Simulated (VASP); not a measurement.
# MnV (R-3m) in VASP: a series of runs, part 2 of 2

VASP 6.6.1.

## (3) Single point, PBEsol

The input, INCAR:

```
PREC = Accurate
ENCUT = 520
EDIFF = 1E-6
ISMEAR = 0
SIGMA = 0.15
LREAL = F
LASPH = T
NELM = 60
ALGO = Fast
ISIF = 2
LWAVE = F
LCHARG = F
GGA = PS
NBANDS = 20
```

The input, KPOINTS:

```
regular mesh
0
Gamma
  18 18 18
```

The input, POSCAR:

```
MnV
1.0
    2.9016835479     -0.0693234977     -0.0693234977
   -0.0693234977      2.9016835479     -0.0693234977
   -0.0693234977     -0.0693234977      2.9016835479
Mn V
1 1
Direct
    0.0000000000      0.0000000000      0.0000000000
    0.5000000000      0.5000000000      0.5000000000
```

Potentials or basis: VASP PAW PBE potentials, release 64 (Mn_pv, V_sv).

Launch:

```bash
$ cat potpaw_PBE.64/Mn_pv/POTCAR potpaw_PBE.64/V_sv/POTCAR > POTCAR
$ mpirun -np 1 vasp_std > vasp.out
```

OUTCAR:

```text
PREC = Accurate
   ENCUT = 520
   EDIFF = 1E-6
   ISMEAR = 0
   LREAL = F
   LASPH = T
   NELM = 60
   ISIF = 2
   GGA = PS

 ion  position               nearest neighbor table
   1  0.000  0.000  0.000-   2 2.39   2 2.39   2 2.55   2 2.55   2 2.55   2 2.55   2 2.55   2 2.55

   2  0.500  0.500  0.500-   1 2.39   1 2.39   1 2.55   1 2.55   1 2.55   1 2.55   1 2.55   1 2.55

  LATTYP: Found a trigonal (rhomboedric) cell.
 ALAT       =     2.9033392683
 COS(alpha) =    -0.0471569688

  Lattice vectors:

 A1 = (   2.9016835479,  -0.0693234977,  -0.0693234977)
 A2 = (  -0.0693234977,   2.9016835479,  -0.0693234977)
 A3 = (  -0.0693234977,  -0.0693234977,   2.9016835479)

Analysis of symmetry for initial positions (statically):
=====================================================================
 Subroutine PRICEL returns:
 Original cell was already a primitive cell.

 Routine SETGRP: Setting up the symmetry group for a
 trigonal (rhombohedral) supercell.

 Subroutine GETGRP returns: Found 12 space group operations
[... 163 lines left out ...]
  free energy    TOTEN  =       -19.85439405 eV

  energy without entropy =      -19.84653414  energy(sigma->0) =      -19.85046409

 E-fermi :  10.0761     XC(G=0): -13.5348

 val. band max:       10.0733268647   @ k =  -0.0556   0.3333   0.0556
 cond. band min:      10.0773954790   @ k =  -0.3889  -0.4444   0.1111
 fundamental gap:      0.0040686143
 Fermi energy:        10.0761460009

 k-point     1 :       0.0000    0.0000    0.0000
  band No.  band energies     occupation
      1     -54.0236      2.00000
      2     -37.7143      2.00000
      3     -37.6369      2.00000
      4     -37.6369      2.00000
      5     -27.8591      2.00000
      6     -27.8371      2.00000
[... 541 lines left out ...]
     19      16.9911      0.00000
     20      22.0198      0.00000

 [... further k-points ...]

------------------------ aborting loop because EDIFF is reached ----------------------------------------

  FORCE on cell =-STRESS in cart. coord.  units (eV):
  Direction    XX          YY          ZZ          XY          YZ          ZX
  --------------------------------------------------------------------------------------
  -------------------------------------------------------------------------------------
  Total       -2.1870341     -2.1870341     -2.1870341      0.6368253      0.6368253      0.6368253
  in kB     -143.6720023   -143.6720023   -143.6720023     41.8347252     41.8347252     41.8347252
  external PRESSURE =    -143.6720023 kB  Pullay stress =       0.0000000 kB

 VOLUME and BASIS-vectors are now :
 -----------------------------------------------------------------------------
  energy-cutoff  :      520.00
  volume of cell :       24.39
      direct lattice vectors                 reciprocal lattice vectors
     2.901683548 -0.069323498 -0.069323498     0.345031025  0.008444815  0.008444815
    -0.069323498  2.901683548 -0.069323498     0.008444815  0.345031025  0.008444815
    -0.069323498 -0.069323498  2.901683548     0.008444815  0.008444815  0.345031025

 POSITION                                       TOTAL-FORCE (eV/Angst)
 -----------------------------------------------------------------------------------
      0.00000      0.00000      0.00000         0.000000     -0.000000      0.000000
      1.38152      1.38152      1.38152        -0.000000      0.000000     -0.000000
 -----------------------------------------------------------------------------------
    total drift:                                0.000000      0.000000     -0.000000

  FREE ENERGIE OF THE ION-ELECTRON SYSTEM (eV)
  ---------------------------------------------------
  free  energy   TOTEN  =       -19.8543940453 eV

  energy  without entropy=      -19.8465341426  energy(sigma->0) =      -19.85046409
```

OSZICAR:

```text
N       E                     dE             d eps       ncg     rms          rms(c)
DAV:   1     0.285034122683E+03    0.28503E+03   -0.15751E+04 23676   0.165E+03
DAV:   2    -0.137132415110E+02   -0.29875E+03   -0.29152E+03 23608   0.481E+02
DAV:   3    -0.233652423917E+02   -0.96520E+01   -0.95467E+01 24612   0.103E+02
DAV:   4    -0.234627143224E+02   -0.97472E-01   -0.97454E-01 25604   0.106E+01
DAV:   5    -0.234645762489E+02   -0.18619E-02   -0.18619E-02 25300   0.142E+00    0.253E+01
RMM:   6    -0.205774165243E+02    0.28872E+01   -0.15188E+01 23586   0.383E+01    0.112E+01
RMM:   7    -0.253097532283E+02   -0.47323E+01   -0.46902E+00 23756   0.174E+01    0.312E+01
RMM:   8    -0.199117371799E+02    0.53980E+01   -0.21467E+00 23790   0.143E+01    0.237E+00
RMM:   9    -0.198621335890E+02    0.49604E-01   -0.10207E-01 24702   0.256E+00    0.121E+00
RMM:  10    -0.198547495181E+02    0.73841E-02   -0.20182E-02 24873   0.101E+00    0.308E-01
RMM:  11    -0.198543772907E+02    0.37223E-03   -0.36588E-03 24612   0.719E-01    0.410E-02
RMM:  12    -0.198544004215E+02   -0.23131E-04   -0.28831E-04 26957   0.197E-01    0.448E-02
RMM:  13    -0.198543939865E+02    0.64351E-05   -0.26414E-05 26275   0.591E-02    0.123E-02
RMM:  14    -0.198543940453E+02   -0.58871E-07   -0.76007E-06 22865   0.295E-02
   1 F= -.19854394E+02 E0= -.19850464E+02  d E =-.785990E-02
```

It took 4.5 min on 1 thread of Intel Xeon 8259CL, shared host; peak memory 0.38 GiB.

What came out:

```
Free energy            : -19.8544 eV
Pressure               : -14.4 GPa
Band gap on the k mesh : zero (bands 13 and 14 overlap by 1.13 eV)
```

Levels at points of the mesh, in eV from the Fermi level:
| k point | band 11 | band 12 | band 13 | band 14 | band 15 | band 16 |
| --- | --- | --- | --- | --- | --- | --- |
| (0.00, 0.00, 0.00) | -1.34 | -0.64 | -0.64 | 1.25 | 1.25 | 2.40 |
| (0.50, 0.00, 0.00) | -1.29 | -0.69 | -0.64 | 0.13 | 0.14 | 0.25 |
| (0.50, 0.50, 0.00) | -2.13 | 0.64 | 0.71 | 0.85 | 1.50 | 1.54 |
| (0.50, 0.50, 0.50) | -2.23 | -1.92 | -1.85 | 0.78 | 0.78 | 2.35 |

Caveat: the cell stands under tension; the PAW data sets were made with another functional, which shifts forces and pressure a little; the run has no spin polarisation.

## (4) Single point, PBEsol

The input, INCAR:

```
SYSTEM = MnV
ALGO = Fast
EDIFF = 1E-6
ENCUT = 520
GGA = PS
ISIF = 2
ISMEAR = 0
LASPH = .True.
LCHARG = .True.
LELF = .True.
LREAL = .False.
LVHAR = .True.
LWAVE = .False.
NBANDS = 20
NELM = 80
PREC = Accurate
SIGMA = 0.15
```

The input, KPOINTS:

```
k-points
0
Gamma
  18 18 18
  0 0 0
```

The input, POSCAR:

```
MnV
1.0
    2.9019251597      0.0753746795      0.0753746795
    0.0753746795      2.9019251597      0.0753746795
    0.0753746795      0.0753746795      2.9019251597
Mn V
1 1
Direct
    0.0000000000      0.0000000000      0.0000000000
    0.5000000000      0.5000000000      0.5000000000
```

Launch:

```bash
$ cat potpaw_PBE.64/Mn_pv/POTCAR potpaw_PBE.64/V_sv/POTCAR > POTCAR
$ mpirun -np 1 vasp_std > vasp.out
```

Wall time 3.2 min (1 thread of Intel Xeon 8259CL, shared host); peak memory 0.38 GiB.

It converged, with:

```
Free energy            : -19.8550 eV
Pressure               : -14.4 GPa
Band gap on the k mesh : zero (bands 13 and 14 overlap by 1.07 eV)
```

Stress tensor (GPa, compression positive):
```
-14.39  -3.67  -3.67
 -3.67 -14.39  -3.67
 -3.67  -3.67 -14.39
```

Levels at points of the mesh, in eV from the Fermi level:
```tsv
k point	band 11	band 12	band 13	band 14	band 15	band 16
(0.00, 0.00, 0.00)	-1.14	-1.14	-0.33	1.24	1.24	2.13
(0.50, 0.00, 0.00)	-1.29	-0.69	-0.64	0.12	0.15	0.25
(0.50, 0.50, 0.00)	-2.17	0.64	0.71	0.86	1.48	1.54
(0.50, 0.50, 0.50)	-2.02	-1.98	-1.98	0.77	0.77	2.35
```

Caveat: the cell stands under tension; the PAW data sets were made with another functional, which shifts forces and pressure a little; the run has no spin polarisation. Spin polarisation is off, so any magnetic state and its effect on volume and gap are missing.

## (5) Summary

| cell | gap on the mesh (eV) | pressure (GPa) |
| --- | --- | --- |
| a = 3.102 Å, angles 67.3°, 2 atoms | none | 3.5 |
| a = 2.903 Å, angles 92.7°, 2 atoms | none | -14.4 |
| a = 2.904 Å, angles 87.0°, 2 atoms | none | -14.4 |

Alike in all rows: task single point; level PBEsol; potentials or basis VASP PAW PBE potentials, release 64 (Mn_pv, V_sv); no spin polarisation; k mesh 18 × 18 × 18; cutoff (eV) 520; smearing gaussian 0.15 eV.

Caveats: the PAW data sets were made with another functional, which shifts forces and pressure a little; the run has no spin polarisation; the cell stands under tension (at least some runs); the cell stands under pressure (at least some runs).

Absolute energies hang on the potentials; compare differences alone.

The gap in the log of VASP goes by the Fermi energy; the results here count the filled bands.